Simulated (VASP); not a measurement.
# GdAg (Pm-3m) in VASP: a series of runs

GdAg is run at these levels: PBEsol+D4; tasks: single point.

Everything below comes from runs of VASP 6.6.1. Logs are shortened: lines on timing, memory, paths and dates and some standing lists are left out, and cuts for length are marked.

## 1. The cell of the first run

The structure is cubic, space group Pm-3m (No. 221). The conventional cell has a = 3.553 Å, b = 3.553 Å, c = 3.553 Å, α = 90.00°, β = 90.00°, γ = 90.00°. Gd (site symmetry m-3m) has 8 Ag at 3.08 Å and 6 Gd at 3.55 Å within 4.0 Å. Within 4.0 Å of Ag (site symmetry m-3m) lie 8 Gd at 3.08 Å and 6 Ag at 3.55 Å.

## 2. Single point, PBEsol+D4, collinear spin, ferromagnetic start

INCAR reads:

```
SYSTEM = GdAg
PREC = Accurate
ENCUT = 520
EDIFF = 1E-7
ISMEAR = -1
SIGMA = 0.1
LREAL = .FALSE.
LASPH = .TRUE.
NELM = 150
ALGO = Normal
ISIF = 2
LWAVE = .FALSE.
LCHARG = .FALSE.
ISPIN = 2
MAGMOM = 4.9 0
LORBIT = 11
LMAXMIX = 6
GGA = PS
IVDW = 13
NBANDS = 26
```

KPOINTS reads:

```
regular mesh
0
G
  8 8 8
  0 0 0
```

POSCAR reads:

```
GdAg
1.0
    3.5528669822      0.0000000000      0.0000000000
    0.0000000000      3.5528669822      0.0000000000
    0.0000000000      0.0000000000      3.5528669822
Gd Ag
1 1
Direct
    0.5000000000      0.5000000000      0.5000000000
    0.0000000000      0.0000000000      0.0000000000
```

Potentials or basis: VASP PAW PBE potentials, release 64 (Gd, Ag).

Launch:

```sh
$ cat potpaw_PBE.64/Gd/POTCAR potpaw_PBE.64/Ag/POTCAR > POTCAR
$ mpirun -np 1 vasp_std > vasp.out
```

OUTCAR:

```text
SYSTEM = GdAg
   PREC = Accurate
   ENCUT = 520
   EDIFF = 1E-7
   ISMEAR = -1
   LREAL = .FALSE.
   LASPH = .TRUE.
   NELM = 150
   ISIF = 2
   ISPIN = 2
   LORBIT = 11
   GGA = PS
   IVDW = 13

 ion  position               nearest neighbor table
   1  0.500  0.500  0.500-   2 3.08   2 3.08   2 3.08   2 3.08   2 3.08   2 3.08   2 3.08   2 3.08

   2  0.000  0.000  0.000-   1 3.08   1 3.08   1 3.08   1 3.08   1 3.08   1 3.08   1 3.08   1 3.08

  LATTYP: Found a simple cubic cell.
 ALAT       =     3.5528669822

  Lattice vectors:

 A1 = (   3.5528669822,   0.0000000000,   0.0000000000)
 A2 = (   0.0000000000,   3.5528669822,   0.0000000000)
 A3 = (   0.0000000000,   0.0000000000,   3.5528669822)

Analysis of symmetry for initial positions (statically):
=====================================================================
 Subroutine PRICEL returns:
 Original cell was already a primitive cell.

 Routine SETGRP: Setting up the symmetry group for a
 simple cubic supercell.

 Subroutine GETGRP returns: Found 48 space group operations
 (whereof 48 operations were pure point group operations)
 out of a pool of 48 trial point group operations.

The static configuration has the point symmetry O_h .

Analysis of symmetry for dynamics (positions and initial velocities):
=====================================================================
 Subroutine PRICEL returns:
 Original cell was already a primitive cell.

 Routine SETGRP: Setting up the symmetry group for a
 simple cubic supercell.

 Subroutine GETGRP returns: Found 48 space group operations
 (whereof 48 operations were pure point group operations)
 out of a pool of 48 trial point group operations.

The dynamic configuration has the point symmetry O_h .

Analysis of structural, dynamic, and magnetic symmetry:
=====================================================================
 Subroutine PRICEL returns:
 Original cell was already a primitive cell.

 Routine SETGRP: Setting up the symmetry group for a
 simple cubic supercell.

 Subroutine GETGRP returns: Found 48 space group operations
 (whereof 48 operations were pure point group operations)
 out of a pool of 48 trial point group operations.

The overall configuration has the point symmetry O_h .

 Subroutine INISYM returns: Found 48 space group operations
[... 116 lines left out ...]
     AMIX     =   0.40;   BMIX     =  1.00
     AMIX_MAG =   1.60;   BMIX_MAG =  1.00
  volume/ion in A,a.u.               =      22.42       151.32
  Fermi-wavevector in a.u.,A,eV,Ry     =   1.415670  2.675227 27.267711  2.004120
  Thomas-Fermi vector in A             =   2.537084
   LORBIT       =     11    0 simple, 1 ext, 2 COOP (PROOUT), +10 PAW based schemes
   GGA     = PS    functional components
   LHFCALC =     F    Hartree Fock is set to
   AEXX    =    0.0000 exact exchange contribution
   IVDW    =    13    specifies the selected vdW correction
   LEPSILON=     F    determine dielectric tensor
   LRPA    =     F    only Hartree local field effects (RPA)
 spin polarized calculation
  energy-cutoff  :      520.00
  volume of cell :       44.85
 maximum number of plane-waves:      1231
 NGX is ok and might be reduce to    28
   NGX = 13   NGY = 13   NGZ = 13

 number of electron      28.9999990 magnetization       7.1640252

 Free energy of the ion-electron system (eV)
  ---------------------------------------------------
  ext. energy  EPLUGINS =         0.00000000
  ---------------------------------------------------
  free energy    TOTEN  =       -15.95801386 eV

  energy without entropy =      -15.89240265  energy(sigma->0) =      -15.92520826

 E-fermi :   5.7618     XC(G=0): -11.4967

 val. band max:        5.7560240432   @ k =   0.2500   0.0000   0.0000
 cond. band min:       5.7618863748   @ k =   0.5000   0.1250   0.0000
 fundamental gap:      0.0058623316
 Fermi energy:         5.7617528575

 spin component 1

 k-point     1 :       0.0000    0.0000    0.0000
  band No.  band energies     occupation
      1     -39.4001      1.00000
      2     -16.6339      1.00000
      3     -16.6339      1.00000
      4     -16.6339      1.00000
      5      -0.9072      1.00000
      6      -0.0694      1.00000
[... 685 lines left out ...]
     25      14.2077      0.00000
     26      16.4666      0.00000

 [... further k-points ...]

 spin component 2

 k-point     1 :       0.0000    0.0000    0.0000
  band No.  band energies     occupation
      1     -36.2863      1.00000
      2     -14.3680      1.00000
      3     -14.3680      1.00000
      4     -14.3680      1.00000
      5      -0.5752      1.00000
      6      -0.0007      1.00000
[... 685 lines left out ...]
     25      15.1844      0.00000
     26      17.1725      0.00000

 [... further k-points ...]

------------------------ aborting loop because EDIFF is reached ----------------------------------------

  DFT-D4 for vdW energy calculation

  Edisp (eV):   -0.50630

  FORCE on cell =-STRESS in cart. coord.  units (eV):
  Direction    XX          YY          ZZ          XY          YZ          ZX
  --------------------------------------------------------------------------------------
  -------------------------------------------------------------------------------------
  Total       0.54988     0.54988     0.54988    -0.00000    -0.00000    -0.00000
  in kB      19.64453    19.64453    19.64453    -0.00000    -0.00000    -0.00000
  external pressure =       19.64 kB  Pullay stress =        0.00 kB

 VOLUME and BASIS-vectors are now :
 -----------------------------------------------------------------------------
  energy-cutoff  :      520.00
  volume of cell :       44.85
      direct lattice vectors                 reciprocal lattice vectors
     3.552866982  0.000000000  0.000000000     0.281462831  0.000000000  0.000000000
     0.000000000  3.552866982  0.000000000     0.000000000  0.281462831  0.000000000
     0.000000000  0.000000000  3.552866982     0.000000000  0.000000000  0.281462831

 POSITION                                       TOTAL-FORCE (eV/Angst)
 -----------------------------------------------------------------------------------
      1.77643      1.77643      1.77643         0.000000      0.000000      0.000000
      0.00000      0.00000      0.00000         0.000000      0.000000      0.000000
 -----------------------------------------------------------------------------------
    total drift:                                0.000000      0.000000      0.000000

  FREE ENERGIE OF THE ION-ELECTRON SYSTEM (eV)
  ---------------------------------------------------
  free  energy   TOTEN  =       -16.4643131653 eV

  energy  without entropy=      -16.3987019537  energy(sigma->0) =      -16.43150756

 total charge

# of ion       s       p       d       f       tot
--------------------------------------------------
    1        2.061   5.579   0.538   7.029  15.206
    2        0.591   0.335   9.042   0.000   9.969
--------------------------------------------------
tot          2.652   5.915   9.580   7.029  25.175

 magnetization (x)

# of ion       s       p       d       f       tot
--------------------------------------------------
    1        0.004  -0.065   0.118   6.766   6.824
    2       -0.014   0.013   0.007   0.000   0.006
--------------------------------------------------
tot         -0.009  -0.052   0.125   6.766   6.830
```

OSZICAR:

```text
N       E                     dE             d eps       ncg     rms          rms(c)
DAV:   1     0.166015554410E+03    0.16602E+03   -0.10416E+04  5164   0.551E+03
DAV:   2     0.100170659362E+02   -0.15600E+03   -0.13427E+03  5042   0.425E+02
[... 18 lines left out ...]
DAV:  21    -0.159580127873E+02   -0.35681E-05   -0.52692E-05  6642   0.736E-02    0.108E-01
DAV:  22    -0.159580198922E+02   -0.71049E-05   -0.14393E-05  5300   0.174E-01    0.646E-02
DAV:  23    -0.159580184004E+02    0.14918E-05   -0.16207E-06  5828   0.519E-02    0.370E-02
DAV:  24    -0.159580140478E+02    0.43525E-05   -0.69213E-06  4242   0.151E-01    0.233E-02
DAV:  25    -0.159580138449E+02    0.20296E-06   -0.16141E-06  6310   0.384E-02    0.572E-03
DAV:  26    -0.159580138619E+02   -0.16984E-07   -0.31076E-07  4108   0.304E-02
   1 F= -.16464313E+02 E0= -.16431508E+02  d E =-.656112E-01  mag=     7.1641
```

Wall time 4.6 min (1 thread of Oxide Virtual Turin-like, shared host); peak memory 0.19 GiB.

What came out:

```yaml
Free_energy: -16.4643 eV
Pressure: 2.0 GPa
Net_moment: 7.16 μB per cell
Site_moments: Gd +6.82; Ag +0.01 μB
Valence_electrons_inside_the_program's_atomic_spheres: Gd 15.21; Ag 9.97
Dispersion_energy_per_atom: -0.253 eV
```

Levels at points of the mesh, in eV from the Fermi level:
Spin up:
```csv
k point,band 15,band 16,band 17,band 18,band 19,band 20,band 21,band 22
"(0.00, 0.00, 0.00)",-4.58,-4.58,-4.54,0.25,0.25,4.66,4.66,4.66
"(0.50, 0.00, 0.00)",-4.36,-4.23,-3.38,-2.20,-0.29,1.39,1.39,4.31
"(0.50, 0.50, 0.00)",-4.51,-4.42,-2.56,0.75,0.83,0.83,3.46,3.46
"(0.50, 0.50, 0.50)",-4.40,-4.40,-1.89,-1.89,-1.89,2.40,6.03,6.03
```
Spin down:
| k point | band 7 | band 8 | band 9 | band 10 | band 11 | band 12 | band 13 | band 14 | band 15 | band 16 |
| --- | --- | --- | --- | --- | --- | --- | --- | --- | --- | --- |
| (0.00, 0.00, 0.00) | -5.76 | -4.90 | -4.90 | -4.90 | 0.57 | 0.57 | 0.57 | 0.58 | 0.58 | 0.58 |
| (0.50, 0.00, 0.00) | -4.98 | -4.98 | -4.83 | -2.88 | -2.04 | 0.57 | 0.59 | 0.59 | 0.66 | 0.66 |
| (0.50, 0.50, 0.00) | -5.27 | -5.27 | -4.41 | -2.32 | 0.26 | 0.26 | 0.58 | 0.58 | 0.59 | 0.74 |
| (0.50, 0.50, 0.50) | -5.14 | -4.39 | -4.39 | -1.46 | -1.46 | -1.46 | 0.02 | 0.59 | 0.59 | 0.59 |

Caveat: the PAW data sets were made with another functional, which shifts forces and pressure a little; spin-orbit coupling is left out, which moves the levels of the heavy elements; semilocal functionals describe open f shells poorly, which spoils levels, moments and volumes.

## 3. Single point, PBEsol+D4, collinear spin, ferromagnetic start

This run uses another cell than the first one, of 23.07 Å³/atom.

INCAR reads:

```
SYSTEM = GdAg
  ALGO = Normal
  EDIFF = 1E-7
  ENCUT = 520
  GGA = PS
  ISIF = 2
  ISMEAR = -1
  ISPIN = 2
  IVDW = 13
  LASPH = .TRUE.
  LCHARG = .FALSE.
  LMAXMIX = 6
  LORBIT = 11
  LREAL = .FALSE.
  LWAVE = .FALSE.
  MAGMOM = 4.9 0
  NBANDS = 26
  NELM = 150
  PREC = Accurate
  SIGMA = 0.1
```

KPOINTS reads:

```
k-points
0
G
  8 8 8
  0 0 0
```

POSCAR reads:

```
GdAg
1.0
    3.5868677752      0.0000000000      0.0000000000
    0.0000000000      3.5868677752      0.0000000000
    0.0000000000      0.0000000000      3.5868677752
Gd Ag
1 1
Direct
    0.5000000000      0.5000000000      0.5000000000
    0.0000000000      0.0000000000      0.0000000000
```

Potentials or basis: VASP PAW PBE potentials, release 64 (Gd, Ag).

Launch:

```sh
$ cat potpaw_PBE.64/Gd/POTCAR potpaw_PBE.64/Ag/POTCAR > POTCAR
$ mpirun -np 1 vasp_std > vasp.out
```

It took 3.6 min on 1 thread of Oxide Virtual Turin-like, shared host; peak memory 0.2 GiB.

Results (log left out):

| Quantity | Value |
| --- | --- |
| Free energy | -16.4720 eV |
| Pressure | -0.2 GPa |
| Net moment | 7.15 μB per cell |
| Site moments | Gd +6.82; Ag +0.00 μB |
| Valence electrons inside the program's atomic spheres | Gd 15.19; Ag 9.95 |
| Dispersion energy per atom | -0.246 eV |

Levels at points of the mesh, in eV from the Fermi level:
Spin up:
| k point | band 14 | band 15 | band 16 | band 17 | band 18 | band 19 | band 20 | band 21 | band 22 | band 23 |
| --- | --- | --- | --- | --- | --- | --- | --- | --- | --- | --- |
| (0.00, 0.00, 0.00) | -4.60 | -4.60 | -4.60 | -4.57 | 0.25 | 0.25 | 4.52 | 4.52 | 4.52 | 6.21 |
| (0.50, 0.00, 0.00) | -4.38 | -4.38 | -4.24 | -3.32 | -2.22 | -0.24 | 1.38 | 1.38 | 4.21 | 5.79 |
| (0.50, 0.50, 0.00) | -4.54 | -4.54 | -4.37 | -2.52 | 0.71 | 0.77 | 0.77 | 3.36 | 3.36 | 5.68 |
| (0.50, 0.50, 0.50) | -4.55 | -4.35 | -4.35 | -1.81 | -1.81 | -1.81 | 2.29 | 5.85 | 5.85 | 6.75 |
Spin down:
```
           k point  band 7  band 8  band 9  band 10  band 11  band 12  band 13  band 14  band 15  band 16
(0.00, 0.00, 0.00)   -5.63   -4.82   -4.82    -4.82     0.54     0.54     0.54     0.55     0.55     0.55
(0.50, 0.00, 0.00)   -4.91   -4.91   -4.75    -2.83    -2.07     0.55     0.56     0.61     0.62     0.62
(0.50, 0.50, 0.00)   -5.17   -5.17   -4.36    -2.29     0.24     0.24     0.55     0.55     0.56     0.70
(0.50, 0.50, 0.50)   -5.07   -4.34   -4.34    -1.38    -1.38    -1.38     0.02     0.56     0.56     0.56
```

Caveat: the PAW data sets were made with another functional, which shifts forces and pressure a little; spin-orbit coupling is left out, which moves the levels of the heavy elements; semilocal functionals describe open f shells poorly, which spoils levels, moments and volumes. The state reached can hang on the start; a lower one may exist.

## 4. Single point, PBEsol+D4, collinear spin, ferromagnetic start

This run uses another cell than the first one, of 23.72 Å³/atom.

INCAR reads:

```
  PREC = Accurate
  ENCUT = 520
  EDIFF = 1E-7
  ISMEAR = -1
  SIGMA = 0.1
  LREAL = False
  LASPH = True
  NELM = 150
  ALGO = Normal
  ISIF = 2
  LWAVE = False
  LCHARG = False
  ISPIN = 2
  MAGMOM = 4.9 0
  LORBIT = 11
  LMAXMIX = 6
  GGA = PS
  IVDW = 13
  NBANDS = 26
```

KPOINTS reads:

```
Automatic mesh
0
Gamma
  8 8 8
```

POSCAR reads:

```
GdAg
1.0
    3.6202359032      0.0000000000      0.0000000000
    0.0000000000      3.6202359032      0.0000000000
    0.0000000000      0.0000000000      3.6202359032
Gd Ag
1 1
Direct
    0.5000000000      0.5000000000      0.5000000000
    0.0000000000      0.0000000000      0.0000000000
```

Launch:

```sh
$ cat potpaw_PBE.64/Gd/POTCAR potpaw_PBE.64/Ag/POTCAR > POTCAR
$ mpirun -np 1 vasp_std > vasp.out
```

Wall time 4.2 min (1 thread of Oxide Virtual Turin-like, shared host); peak memory 0.2 GiB.

The run converged. Its results:

- Free energy: -16.4634 eV
- Pressure: -2.0 GPa
- Net moment: 7.14 μB per cell
- Site moments: Gd +6.80; Ag +0.00 μB
- Valence electrons inside the program's atomic spheres: Gd 15.18; Ag 9.92
- Dispersion energy per atom: -0.240 eV

Levels at points of the mesh, in eV from the Fermi level:
Spin up:
| k point | band 16 | band 17 | band 18 | band 19 | band 20 | band 21 |
| --- | --- | --- | --- | --- | --- | --- |
| (0.00, 0.00, 0.00) | -4.62 | -4.59 | 0.26 | 0.26 | 4.40 | 4.40 |
| (0.50, 0.00, 0.00) | -4.24 | -3.26 | -2.25 | -0.19 | 1.38 | 1.38 |
| (0.50, 0.50, 0.00) | -4.31 | -2.48 | 0.68 | 0.72 | 0.72 | 3.27 |
| (0.50, 0.50, 0.50) | -4.29 | -1.72 | -1.72 | -1.72 | 2.19 | 5.68 |
Spin down:
| k point | band 8 | band 9 | band 10 | band 11 | band 12 | band 13 | band 14 | band 15 |
| --- | --- | --- | --- | --- | --- | --- | --- | --- |
| (0.00, 0.00, 0.00) | -4.75 | -4.75 | -4.75 | 0.51 | 0.51 | 0.51 | 0.53 | 0.53 |
| (0.50, 0.00, 0.00) | -4.83 | -4.68 | -2.79 | -2.09 | 0.52 | 0.53 | 0.59 | 0.59 |
| (0.50, 0.50, 0.00) | -5.08 | -4.30 | -2.25 | 0.23 | 0.23 | 0.52 | 0.52 | 0.53 |
| (0.50, 0.50, 0.50) | -4.29 | -4.29 | -1.30 | -1.30 | -1.30 | 0.01 | 0.53 | 0.53 |

Caveat: the PAW data sets were made with another functional, which shifts forces and pressure a little; spin-orbit coupling is left out, which moves the levels of the heavy elements; semilocal functionals describe open f shells poorly, which spoils levels, moments and volumes. The state reached can hang on the start; a lower one may exist.

## 5. Single point, PBEsol+D4, collinear spin, ferromagnetic start

This run uses another cell than the first one, of 24.37 Å³/atom.

INCAR reads:

```
PREC     = Accurate       # precision mode
ENCUT    = 520            # plane-wave cutoff, eV
EDIFF    = 1E-7           # SCF threshold, eV
ISMEAR   = -1             # smearing method
SIGMA    = 0.1            # smearing width, eV
LREAL    = F              # projectors in reciprocal space
LASPH    = T              # aspherical terms in the spheres
NELM     = 150            # most SCF steps
ALGO     = Normal         # electronic algorithm
ISIF     = 2              # what is computed and relaxed
LWAVE    = F              # write WAVECAR
LCHARG   = F              # write CHGCAR
ISPIN    = 2              # spin polarisation
MAGMOM   = 4.9 0          # initial moments
LORBIT   = 11             # projections on sites
LMAXMIX  = 6              # l up to which the mixer works
GGA      = PS             # functional
IVDW     = 13             # dispersion correction
NBANDS   = 26             # bands
```

KPOINTS is that of step 4.

POSCAR reads:

```
GdAg
1.0
    3.6530000000      0.0000000000      0.0000000000
    0.0000000000      3.6530000000      0.0000000000
    0.0000000000      0.0000000000      3.6530000000
Gd Ag
1 1
Direct
    0.5000000000      0.5000000000      0.5000000000
    0.0000000000      0.0000000000      0.0000000000
```

Launch:

```sh
$ cat potpaw_PBE.64/Gd/POTCAR potpaw_PBE.64/Ag/POTCAR > POTCAR
$ mpirun -np 1 vasp_std > vasp.out
```

It took 3.4 min on 1 thread of Oxide Virtual Turin-like, shared host; peak memory 0.2 GiB.

The run converged. Its results:

| Quantity | Value |
| --- | --- |
| Free energy | -16.4411 eV |
| Pressure | -3.5 GPa |
| Net moment | 7.12 μB per cell |
| Site moments | Gd +6.79; Ag +0.00 μB |
| Valence electrons inside the program's atomic spheres | Gd 15.16; Ag 9.90 |
| Dispersion energy per atom | -0.233 eV |

Levels at points of the mesh, in eV from the Fermi level:
Spin up:
| k point | band 14 | band 15 | band 16 | band 17 | band 18 | band 19 | band 20 | band 21 | band 22 | band 23 |
| --- | --- | --- | --- | --- | --- | --- | --- | --- | --- | --- |
| (0.00, 0.00, 0.00) | -4.64 | -4.64 | -4.64 | -4.61 | 0.26 | 0.26 | 4.28 | 4.28 | 4.28 | 5.93 |
| (0.50, 0.00, 0.00) | -4.39 | -4.39 | -4.24 | -3.21 | -2.26 | -0.14 | 1.37 | 1.37 | 4.01 | 5.45 |
| (0.50, 0.50, 0.00) | -4.59 | -4.58 | -4.26 | -2.44 | 0.65 | 0.68 | 0.68 | 3.18 | 3.18 | 5.37 |
| (0.50, 0.50, 0.50) | -4.59 | -4.25 | -4.25 | -1.64 | -1.64 | -1.64 | 2.10 | 5.52 | 5.52 | 6.33 |
Spin down:
```tsv
k point	band 8	band 9	band 10	band 11	band 12	band 13	band 14	band 15
(0.00, 0.00, 0.00)	-4.68	-4.68	-4.68	0.49	0.49	0.49	0.50	0.50
(0.50, 0.00, 0.00)	-4.76	-4.61	-2.75	-2.11	0.50	0.50	0.56	0.56
(0.50, 0.50, 0.00)	-4.99	-4.25	-2.22	0.22	0.22	0.50	0.50	0.51
(0.50, 0.50, 0.50)	-4.24	-4.24	-1.23	-1.23	-1.23	0.01	0.51	0.51
```

Caveat: the cell stands under tension; the PAW data sets were made with another functional, which shifts forces and pressure a little; spin-orbit coupling is left out, which moves the levels of the heavy elements; semilocal functionals describe open f shells poorly, which spoils levels, moments and volumes.

## 6. The runs side by side

```tsv
cell	gap on the mesh (eV)	pressure (GPa)	moment (μB)
a = 3.553 Å, 2 atoms	none	2.0	7.16
a = 3.587 Å, 2 atoms	none	-0.2	7.15
a = 3.620 Å, 2 atoms	none	-2.0	7.14
a = 3.653 Å, 2 atoms	none	-3.5	7.12
```

Alike in all rows: task single point; level PBEsol+D4; potentials or basis VASP PAW PBE potentials, release 64 (Gd, Ag); spin collinear, ferromagnetic start; k mesh 8 × 8 × 8; cutoff (eV) 520; smearing fermi-dirac 0.1 eV.

Caveats: the PAW data sets were made with another functional, which shifts forces and pressure a little; spin-orbit coupling is left out, which moves the levels of the heavy elements; semilocal functionals describe open f shells poorly, which spoils levels, moments and volumes; the cell stands under tension (at least some runs).

Total energies depend on the potentials used, so only differences within one code and one set of settings carry meaning.

The gap in the log of VASP goes by the Fermi energy; the results here count the filled bands.